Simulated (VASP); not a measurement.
# NbSeN (P4/nmm) in VASP: single point with vdW-DF-cx

Aim: the single point of NbSeN with vdW-DF-cx.

Everything below comes from runs of VASP 6.6.1. Logs are shortened: lines on timing, memory, paths and dates and some standing lists are left out, and cuts for length are marked.

## Step 1: The undisturbed crystal

The structure is tetragonal, space group P4/nmm (No. 129). Conventional cell: a = 3.672 Å, b = 3.672 Å, c = 6.378 Å, α = 90.00°, β = 90.00°, γ = 90.00°. Around Nb (site symmetry 4mm) lie 4 N at 2.14 Å. Around Se (site symmetry 4mm) lie 5 Nb at 2.84 to 2.92 Å and 4 Se at 3.00 Å and 4 N at 3.05 Å. N (site symmetry -4m2) is surrounded by 4 Nb at 2.14 Å.

The cell comes from a database or a generator and needn't be the stable form of this composition.

## Step 2: Single point, vdW-DF-cx, spin-orbit coupling, no magnetisation (cell strained at random at fixed volume)

Contents of INCAR:

```
AGGAC = 0.0
ALGO = Normal
EDIFF = 1E-6
ENCUT = 520
GGA = CX
GGA_COMPAT = False
ISIF = 2
ISMEAR = 0
LASPH = True
LCHARG = False
LMAXMIX = 4
LORBIT = 11
LREAL = False
LSORBIT = True
LUSE_VDW = True
LWAVE = False
MAGMOM = 0 0 0 0 0 0 0 0 0 0 0 0 0 0 0 0 0 0
NBANDS = 64
NELM = 100
PREC = Accurate
SIGMA = 0.1
```

Contents of KPOINTS:

```
k-points
0
Gamma
  5 5 3
```

Contents of POSCAR:

```
NbSeN
1.0
    3.6119190000      0.0058900000      0.0179680000
    0.0058900000      3.7318330000      0.0147970000
    0.0312060000      0.0256980000      6.3822990000
Nb Se N
2 2 2
Direct
    0.0000000000      0.5000000000      0.8269710000
    0.5000000000      0.0000000000      0.1730290000
    0.0000000000      0.5000000000      0.3814760000
    0.5000000000      0.0000000000      0.6185240000
    0.0000000000      0.0000000000      0.0000000000
    0.5000000000      0.5000000000      0.0000000000
```

Potentials or basis: VASP PAW PBE potentials, release 64 (Nb_sv, Se, N).

Launch:

```
> cat potpaw_PBE.64/Nb_sv/POTCAR potpaw_PBE.64/Se/POTCAR potpaw_PBE.64/N/POTCAR > POTCAR
> mpirun -np 1 vasp_ncl > vasp.out
```

OUTCAR:

```text
EDIFF = 1E-6
   ENCUT = 520
   GGA = CX
   ISIF = 2
   ISMEAR = 0
   LASPH = True
   LORBIT = 11
   LREAL = False
   LSORBIT = True
   NELM = 100
   PREC = Accurate

 ion  position               nearest neighbor table
   1  0.000  0.500  0.827-   6 2.11   6 2.13   5 2.16   5 2.18   3 2.84   4 2.91   4 2.91   4 2.92

   2  0.500  0.000  0.173-   5 2.11   5 2.13   6 2.16   6 2.18   4 2.84   3 2.91   3 2.91   3 2.92

   3  0.000  0.500  0.381-   1 2.84   2 2.91   2 2.91   2 2.92
   4  0.500  0.000  0.619-   2 2.84   1 2.91   1 2.91   1 2.92
   5  0.000  0.000  0.000-   2 2.11   2 2.13   1 2.16   1 2.18
   6  0.500  0.500  0.000-   1 2.11   1 2.13   2 2.16   2 2.18

  LATTYP: Found a triclinic cell.
 ALAT       =     3.6119684943
 B/A-ratio  =     1.4355555527
 C/A-ratio  =     1.7670217874
 COS(alpha) =     0.0011185919
 COS(beta)  =     0.0098703343
 COS(gamma) =     0.6942706932

  Lattice vectors:

 A1 = (  -3.6119190000,  -0.0058900000,  -0.0179680000)
 A2 = (  -3.6060290000,   3.7259430000,  -0.0031710000)
 A3 = (  -0.0312060000,  -0.0256980000,  -6.3822990000)

Analysis of symmetry for initial positions (statically):
=====================================================================
 Subroutine PRICEL returns:
 Original cell was already a primitive cell.

 Routine SETGRP: Setting up the symmetry group for a
 triclinic supercell.

 Subroutine GETGRP returns: Found  2 space group operations
 (whereof  1 operations were pure point group operations)
 out of a pool of  2 trial point group operations.

The static configuration has the point symmetry C_1 .
 The point group associated with its full space group is S_2 .

Analysis of symmetry for dynamics (positions and initial velocities):
=====================================================================
 Subroutine PRICEL returns:
 Original cell was already a primitive cell.

 Routine SETGRP: Setting up the symmetry group for a
 triclinic supercell.

 Subroutine GETGRP returns: Found  2 space group operations
 (whereof  1 operations were pure point group operations)
 out of a pool of  2 trial point group operations.

The dynamic configuration has the point symmetry C_1 .
 The point group associated with its full space group is S_2 .

Analysis of structural, dynamic, and magnetic symmetry:
[... 1713 lines left out ...]
     0.005890000  3.731833000  0.014797000    -0.000431625  0.267969782 -0.001076856
     0.031206000  0.025698000  6.382299000    -0.000778464 -0.000620058  0.156689655

 POSITION                                       TOTAL-FORCE (eV/Angst)
 -----------------------------------------------------------------------------------
      0.02875      1.88717      5.28537         0.050929      0.048501      0.525313
      1.81136      0.00739      1.11331        -0.050929     -0.048501     -0.525313
      0.01485      1.87572      2.44209         0.042215      0.040050     -0.128743
      1.82526      0.01884      3.95659        -0.042215     -0.040050      0.128743
      0.00000      0.00000      0.00000         0.066021     -0.038753     -0.129431
      1.80890      1.86886      0.01638        -0.066021      0.038753      0.129431
 -----------------------------------------------------------------------------------
    total drift:                               -0.000000      0.000000      0.000000

  FREE ENERGIE OF THE ION-ELECTRON SYSTEM (eV)
  ---------------------------------------------------
  free  energy   TOTEN  =       -38.5249839456 eV

  energy  without entropy=      -38.5224772545  energy(sigma->0) =      -38.52373060

Total vdW correction in eV:      6.0933715

 Spin-Orbit-Coupling matrix elements

 Ion:    1  E_soc:     -0.1666194
 l=   1
     0.0000000    -0.0260797    -0.0262636
    -0.0260797     0.0000000    -0.0261216
    -0.0262636    -0.0261216     0.0000000
 l=   2
     0.0000000    -0.0003321     0.0000000    -0.0003371    -0.0011349
    -0.0003321     0.0000000    -0.0010046    -0.0004023    -0.0002977
     0.0000000    -0.0010046     0.0000000    -0.0010369     0.0000000
    -0.0003371    -0.0004023    -0.0010369     0.0000000    -0.0002990
    -0.0011349    -0.0002977     0.0000000    -0.0002990     0.0000000
 l=   3
     0.0000000     0.0000000     0.0000000     0.0000000     0.0000000     0.0000000     0.0000000
     0.0000000     0.0000000     0.0000000     0.0000000     0.0000000     0.0000000     0.0000000
     0.0000000     0.0000000     0.0000000     0.0000000     0.0000000     0.0000000     0.0000000
     0.0000000     0.0000000     0.0000000     0.0000000     0.0000000     0.0000000     0.0000000
[... 89 lines left out ...]
 l=   2
     0.0000000     0.0000000     0.0000000     0.0000000     0.0000000
     0.0000000     0.0000000     0.0000000     0.0000000     0.0000000
     0.0000000     0.0000000     0.0000000     0.0000000     0.0000000
     0.0000000     0.0000000     0.0000000     0.0000000     0.0000000
     0.0000000     0.0000000     0.0000000     0.0000000     0.0000000
 l=   3
     0.0000000     0.0000000     0.0000000     0.0000000     0.0000000     0.0000000     0.0000000
     0.0000000     0.0000000     0.0000000     0.0000000     0.0000000     0.0000000     0.0000000
     0.0000000     0.0000000     0.0000000     0.0000000     0.0000000     0.0000000     0.0000000
     0.0000000     0.0000000     0.0000000     0.0000000     0.0000000     0.0000000     0.0000000
     0.0000000     0.0000000     0.0000000     0.0000000     0.0000000     0.0000000     0.0000000
     0.0000000     0.0000000     0.0000000     0.0000000     0.0000000     0.0000000     0.0000000
     0.0000000     0.0000000     0.0000000     0.0000000     0.0000000     0.0000000     0.0000000

 total charge

# of ion       s       p       d       tot
------------------------------------------
    1        2.167   6.030   2.239  10.436
    2        2.167   6.030   2.239  10.436
    3        1.487   2.308   0.051   3.846
    4        1.487   2.308   0.051   3.846
    5        1.250   2.472   0.000   3.723
    6        1.250   2.472   0.000   3.723
--------------------------------------------------
tot          9.808  21.622   4.580  36.009

 magnetization (x)

# of ion       s       p       d       tot
------------------------------------------
    1       -0.000   0.000  -0.000  -0.000
    2       -0.000   0.000  -0.000  -0.000
    3       -0.000  -0.000   0.000  -0.000
    4       -0.000  -0.000   0.000  -0.000
    5       -0.000  -0.000   0.000  -0.000
    6       -0.000  -0.000   0.000  -0.000
--------------------------------------------------
tot         -0.000  -0.000  -0.000  -0.000

 magnetization (y)

# of ion       s       p       d       tot
------------------------------------------
    1       -0.000   0.000  -0.000   0.000
    2       -0.000   0.000  -0.000   0.000
    3       -0.000   0.000  -0.000   0.000
    4       -0.000   0.000  -0.000   0.000
    5       -0.000  -0.000   0.000  -0.000
    6       -0.000  -0.000   0.000  -0.000
--------------------------------------------------
tot         -0.000  -0.000  -0.000  -0.000

 magnetization (z)

# of ion       s       p       d       tot
------------------------------------------
    1       -0.000  -0.000  -0.000  -0.000
    2       -0.000  -0.000  -0.000  -0.000
    3       -0.000   0.000   0.000   0.000
    4       -0.000   0.000   0.000   0.000
    5       -0.000   0.000   0.000   0.000
    6       -0.000   0.000   0.000   0.000
--------------------------------------------------
tot         -0.000   0.000  -0.000  -0.000
```

Run time: 9.4 min. Hardware: 1 thread of Intel Xeon Platinum 8259CL at 2.50GHz (Skylake/Cascade Lake), shared host; peak memory 0.84 GiB.

What came out:

```
Free energy                                           : -38.5250 eV
Pressure                                              : -7.3 GPa
Largest force                                         : 0.530 eV/Å
Valence electrons inside the program's atomic spheres : Nb 10.44; Se 3.85; N 3.72
```

Forces on the atoms (eV/Å):
```
Nb   0.051  0.049  0.525
Nb  -0.051 -0.049 -0.525
Se   0.042  0.040 -0.129
Se  -0.042 -0.040  0.129
N    0.066 -0.039 -0.129
N   -0.066  0.039  0.129
```

Caveat: the PAW data sets were made with another functional, which shifts forces and pressure a little.
